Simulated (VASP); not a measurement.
# Fe2B: energy above the fitted minimum against volume, fitted and tested on a withheld row

System: Fe2B, 4 Fe and 2 B in the cell, space group I4/mcm. From the study “A VASP study of Fe2B (SCAN): structure first, properties next”.

Method: Birch-Murnaghan fit, SCAN; plane waves and PAW (VASP 6.6.1). Only a few collinear orders were tried, on the cell as listed. No search among competing phases was made, and a listed structure need not be the one stable at ambient conditions. All values are for a static lattice at zero temperature.

Results; the value marked ? is withheld:

```csv
volume (Å³/atom),energy above the fitted minimum (eV/atom)
8.5329,0.02322
8.7145,0.00979
8.896,0.00206
9.0776,-0.00005
9.2591,?
9.4407,0.01243
9.6222,0.02604
```

Q: Choose a law, fit it, and give the withheld energy above the fitted minimum (volume = 9.2591 Å³/atom).

**Law.** Energy against volume follows the Birch–Murnaghan form, which is a polynomial in the Eulerian strain: third order, a cubic in t = (V/9.0776)^(−2/3) − 1. In symbols, E = c0 + c1 t + c2 t² + c3 t³, with energy above the fitted minimum in eV/atom.

**Fit.** Least squares on 6 rows gives c0 = 6.9237e-5, c1 = -0.0597381, c2 = 15.4727 and c3 = -23.3247.

| volume (Å³/atom) | t | computed | fit | computed − fit |
| --- | --- | --- | --- | --- |
| 8.5329 | 0.042116 | 0.02322 | 0.023256 | -0.000036 |
| 8.7145 | 0.027588 | 0.00979 | 0.009708 | 0.000082 |
| 8.896 | 0.013563 | 0.00206 | 0.002047 | 0.000013 |
| 9.0776 | 0 | -0.00005 | 0.000069 | -0.000119 |
| 9.4407 | -0.025808 | 0.01243 | 0.012318 | 0.000112 |
| 9.6222 | -0.038097 | 0.02604 | 0.026092 | -0.000052 |

The slope vanishes at t = 0.001939, so the minimum lies at V = 9.0776 × (1 + t)^(−3/2) = 9.051 Å³/atom. There B = V d²E/dV² = (4/9)(1 + t)² (d²E/dt²) / V = 242 GPa.

**Prediction.** At volume = 9.2591 Å³/atom, t = -0.013111, so the law predicts 0.003565 eV/atom. The computed value is 0.00352 eV/atom, 0.000045 below the prediction. The row lies between fitted rows, so this is an interpolation. The miss is smaller than the rms residual of the fit, 0.000079.

Wall times in the study that this comes from, which may hold more runs than are used here (VASP, SCAN, spin-polarised, Fe2B, cutoff 420 eV), all on 8 MPI ranks of AMD EPYC 7R43 (Zen 3), shared host:

| run | atoms | k-mesh | runs | wall time |
| --- | --- | --- | --- | --- |
| SCF | 6 | 7×7×7 | 10 | 88 s to 2.5 min each |
| SCF | 12 | 7×7×7 | 2 | 10 to 32 min each |
| SCF | 12 | 5×5×5 | 1 | 3.6 min |
| cell relaxation | 6 | 7×7×7 | 2 | 4.8 to 10 min each |
| SCF and bands | 6 | 7×7×7 | 1 | 5 min |
| SCF and DOS | 6 | 10×10×10 | 1 | 5.8 min |

[Lines on the potential files, build, host, timing and source positions are cut from VASP's logs without a mark.]

[Logs are printed without paths, hosts, clocks, repeated set-up lines and the standing remarks that a program may print on its own settings, such as how far it seeks lower states.]

[Hosts, paths, dates, database ids (printed as entryN), source tags and the programs' standing remarks are cut or masked in the printed files.]

[A measured line is paired with the nearest computed mode of its activity, which favours agreement.]

[In band tables of VASP the shares of atoms and orbitals are scaled to a sum of 1 inside the atoms' spheres.]
